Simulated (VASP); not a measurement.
# ScGa3: cell size against the level of theory, part 3 of 3

Which functional gives the lattice of ScGa3 as experiment finds it, and is a dearer one worth its cost? The start is a cell from a database of measured crystal structures.

VASP 6.6.1, plane waves and PAW; the level of theory is named at each step.

Still holding for the runs below: The k-mesh is coarse for a metal.

So far. Step 3 (Relaxation with LDA): It ends at 16.04 Å³/atom, -6.6 % from the start, with 0.10 GPa left. The conventional cell has a = 4.003 Å. Step 4 (Relaxation with PBE): It ends at 17.54 Å³/atom, +2.1 % from the start, with 0.05 GPa left. The conventional cell has a = 4.124 Å.

## 5. Relaxation with r2SCAN (continued)

Level of this step: r2SCAN; plane waves and PAW (Sc_sv, Ga_d) (VASP).

Step by step:

```
step  energy less that of the first step (eV)  largest force (eV/Å)  pressure (GPa)  volume (Å³)
   1                                   0.0000                0.0000           -0.67        68.67
   2                                  -0.0013                0.0000            0.17        67.96
   3                                  -0.0013                0.0000            0.04        68.07
```

```
conventional cell, symmetrised  before  after  change
                         a (Å)   4.095  4.083  -0.3 %
                         b (Å)   4.095  4.083  -0.3 %
                         c (Å)   4.095  4.083  -0.3 %
              volume (Å³/atom)   17.17  17.02  -0.9 %
```

Final coordinates:

```cif
data_structure
_symmetry_space_group_name_H-M 'P 1'
_symmetry_Int_Tables_number 1
_cell_length_a 4.0831
_cell_length_b 4.0831
_cell_length_c 4.0831
_cell_angle_alpha 90.000
_cell_angle_beta 90.000
_cell_angle_gamma 90.000
_cell_volume 68.07
loop_
_atom_site_label
_atom_site_type_symbol
_atom_site_fract_x
_atom_site_fract_y
_atom_site_fract_z
_atom_site_occupancy
Sc1 Sc 0.00000 0.00000 0.00000 1
Ga2 Ga 0.00000 0.50000 0.50000 1
Ga3 Ga 0.50000 0.00000 0.50000 1
Ga4 Ga 0.50000 0.50000 0.00000 1
```

It ends at 17.02 Å³/atom, -0.9 % from the start, with 0.04 GPa left. The conventional cell has a = 4.083 Å.

## 6. Relaxation with PBEsol + D3(BJ)

This step: PBEsol with D3(BJ); plane waves and PAW (Sc_sv, Ga_d) (VASP 6.6.1).

A dispersion term adds the long-range attraction that semilocal functionals lack. D3 with Becke-Johnson damping keeps a finite attraction at short range.

INCAR

```
SYSTEM = ScGa3
PREC = Accurate
ENCUT = 520
EDIFF = 1E-06
NELM = 100
ISMEAR = -1
SIGMA = 0.05
LREAL = .FALSE.
ALGO = Normal
GGA = PS
IVDW = 12
NBANDS = 31
LASPH = .TRUE.
LORBIT = 11
LWAVE = .FALSE.
LCHARG = .FALSE.
KPAR = 2
IBRION = 2
NSW = 60
ISIF = 3
EDIFFG = -0.01
```

POSCAR

```
ScGa3
1.0
    4.0950000000      0.0000000000      0.0000000000
    0.0000000000      4.0950000000      0.0000000000
    0.0000000000      0.0000000000      4.0950000000
Sc Ga
1 3
Direct
    0.0000000000      0.0000000000      0.0000000000
    0.0000000000      0.5000000000      0.5000000000
    0.5000000000      0.0000000000      0.5000000000
    0.5000000000      0.5000000000      0.0000000000
```

KPOINTS

```
Automatic mesh
0
Gamma
6 6 6
0 0 0
```

Potentials, in the order of the species: Sc_sv and Ga_d (PBE family, release 64).

On the command line:

```bash
$ mpirun -np 2 vasp_std
```

What it wrote:

```text
[banner, memory and clock lines left out]
running    2 mpi-ranks, on    1 nodes
[...]
[... a notice as in an earlier step ...]

 LDA part: xc-table for (Slater+PW92), standard interpolation
 POSCAR, INCAR and KPOINTS ok, starting setup
[...]
entering main loop
       N       E                     dE             d eps       ncg     rms          rms(c)
[... 13 cycles as in an earlier step ...]
   1 F= -.20420479E+02 E0= -.20417458E+02  d E =-.204205E+02
[... from here on, the cycles between the ionic steps are left out ...]
   2 F= -.20513125E+02 E0= -.20508404E+02  d E =-.926464E-01
   3 F= -.20520010E+02 E0= -.20516023E+02  d E =-.995308E-01
   4 F= -.20520086E+02 E0= -.20516047E+02  d E =-.996069E-01
[...]
reached required accuracy - stopping structural energy minimisation
```

Run time: 29 s. Hardware: 2 MPI ranks of Intel Xeon 6975P-C (Granite Rapids), shared host; peak memory 0.38 GiB; 50 s of CPU time.

From OUTCAR (step 6):

```text
 Edisp (eV)   -1.65505

 Edisp (eV)   -1.65833

  Total       0.01279     0.01279     0.01279     0.00000     0.00000    -0.00000
  in kB       0.32167     0.32167     0.32167     0.00000     0.00000    -0.00000
  external pressure =        0.32 kB  Pullay stress =        0.00 kB

 POSITION                                       TOTAL-FORCE (eV/Angst)
 -----------------------------------------------------------------------------------
      0.00000      0.00000      0.00000         0.000000      0.000000      0.000000
     -0.00000      1.99693      1.99693        -0.000000     -0.000000      0.000000
      1.99693     -0.00000      1.99693         0.000000     -0.000000      0.000000
      1.99693      1.99693      0.00000         0.000000     -0.000000      0.000000
 -----------------------------------------------------------------------------------
    total drift:                                0.000000      0.000000     -0.000000

  FREE ENERGIE OF THE ION-ELECTRON SYSTEM (eV)
  ---------------------------------------------------
  free  energy   TOTEN  =       -20.5200858923 eV

  energy  without entropy=      -20.5120085065  energy(sigma->0) =      -20.51604720

[... 2 parts as in an earlier step ...]

[... 2 further parts left out ...]
[key lines of the parts left out:]
E-fermi :   7.0505
```

Dispersion corrections of this kind ignore metallic screening and tend to overbind metals.

It ends at 15.93 Å³/atom, -7.2 % from the start, with 0.03 GPa left. The conventional cell has a = 3.994 Å. Against plain PBEsol, the dispersion term moves a by -1.5 %.

## 7. The cells as a table

This step: relaxed cells at several levels; plane waves and PAW (VASP 6.6.1).

Derived from the runs above.

Lengths are those of the conventional cell; cost is the wall time of each run, as given at its step, times its ranks, without the set-up around it. Results by level, by row:

```
          level  volume (Å³/atom)  change from the start (%)  a (Å)  cost (core minutes)
         PBEsol             16.66                       -2.9  4.054                0.767
            LDA             16.04                       -6.6  4.003                0.667
            PBE             17.54                        2.1  4.124                0.767
         r2SCAN             17.02                       -0.9  4.083                 2.83
PBEsol + D3(BJ)             15.93                       -7.2  3.994                0.967
```

## 8. Results

| Item | Value |
| --- | --- |
| volume, PBEsol | 16.66 Å³/atom |
| volume, LDA | 16.04 Å³/atom |
| volume, PBE | 17.54 Å³/atom |
| volume, r2SCAN | 17.02 Å³/atom |
| volume, PBEsol + D3(BJ) | 15.93 Å³/atom |

**Reading.** For ScGa3 the levels give volumes between 15.93 Å³/atom (PBEsol + D3(BJ)) and 17.54 Å³/atom (PBE), a spread of 10.1 %, while the cost of the finished runs spans a factor of 4.3. Within 1 % of experiment on every length: PBEsol, PBE and r2SCAN. The nearest, r2SCAN, took 3.7 times the core time of PBEsol and lowers the largest miss from 0.92 to 0.21 %. Thermal and zero-point expansion, often some tenths of a per cent in length, bear on this order: with the measured lengths lowered by an assumed 0.4 % the nearest is still r2SCAN. The costs hold the number of ionic steps as well as the price of the functional. Adding D3(BJ) to PBEsol changes the volume by -4.4 % (a by -1.5 %). Pairwise corrections of the D and TS kind ignore the screening in a metal, so they may overbind here. Within 0.02 Å all end in space group Pm-3m; the runs can't lower the symmetry of the start. The k-sampling is coarse for a metal, so the Fermi level, pressures and the shape of the cell carry errors. Each is a single relaxation on the plane waves of the start cell, so larger changes of volume carry a basis-set error that was not tested here.

Calculation against experiment:

| quantity | measured | PBEsol | LDA | PBE | r2SCAN | PBEsol + D3(BJ) |
| --- | --- | --- | --- | --- | --- | --- |
| lattice constant a (Å) | 4.0919 | 4.054 (-0.9 %) | 4.003 (-2.2 %) | 4.124 (+0.8 %) | 4.083 (-0.2 %) | 3.994 (-2.4 %) |

Measured values from arxiv:1205.6836 (2012).

Verdict: For the lattice constant a, of the levels listed nearest comes r2SCAN (-0.2 %, good agreement) and farthest PBEsol + D3(BJ) (-2.4 %, a clear miss). The grades are ours: good and fair within 0.7 and 1.5 % for the lattice constant a. For lattice constants the calculation has a static lattice, without zero-point motion or thermal expansion.

[Lines on the potential files, build, host, timing and source positions are cut from VASP's logs without a mark.]

[Logs are printed without paths, hosts, clocks, repeated set-up lines and the standing remarks that a program may print on its own settings, such as how far it seeks lower states.]

[Hosts, paths, dates, database ids (printed as entryN), source tags and the programs' standing remarks are cut or masked in the printed files.]

[A measured line is paired with the nearest computed mode of its activity, which favours agreement.]

[In band tables of VASP the shares of atoms and orbitals are scaled to a sum of 1 inside the atoms' spheres.]
